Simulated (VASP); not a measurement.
**BiBrO: equation of state with PBEsol**

BiBrO:

```
CELL_PARAMETERS angstrom
3.90666 0.00000 0.00000
0.00000 3.90666 0.00000
0.00000 0.00000 8.23754
ATOMIC_POSITIONS crystal
Bi 0.50000 0.00000 0.84753
Bi 0.00000 0.50000 0.15247
Br 0.50000 0.00000 0.33973
Br 0.00000 0.50000 0.66027
O 0.50000 0.50000 0.00000
O 0.00000 0.00000 0.00000
```

| Quantity | Value |
| --- | --- |
| Program | VASP 6.6.1 |
| Task | equation of state |
| Functional | PBEsol |
| Potentials or basis | VASP PAW PBE potentials, release 64 (Bi_d, Br, O) |
| Cutoff | 520 eV |
| k mesh | 6 × 6 × 4 |
| Occupations | gaussian, width 0.02 eV |
| Spin | no spin polarisation |
| Ladder | gaps |
| Further INCAR settings | ALGO = Normal; EDIFF = 1e-06 |

* Equilibrium volume: 20.99 Å³/atom
* Bulk modulus at fixed shape and positions: 88 GPa
* Pressure derivative of the bulk modulus: 4.6 (rough: it moves with the points fitted)

Energy against volume, from the lowest point:
```
volume (Å³/atom)  energy (meV/atom)
          20.115              10.74
          20.534               2.77
          20.954               0.00
          21.373               1.88
          21.792               7.92
```


Caveat: the cell was scaled at fixed shape and fractional positions, which overstates the stiffness of a crystal with free parameters, most of all of layers and chains; the PAW data sets were made with another functional, which shifts forces and pressure a little; spin-orbit coupling is left out, which moves the levels of the heavy elements.

The PBEsol equation of state behind this (6 atoms in its input) took 4.4 min on 2 MPI ranks of Intel Xeon Platinum 8488C (Sapphire Rapids). Launch command: `mpirun -np 2 vasp_std > vasp.out`. The host was shared, so the time is rough.
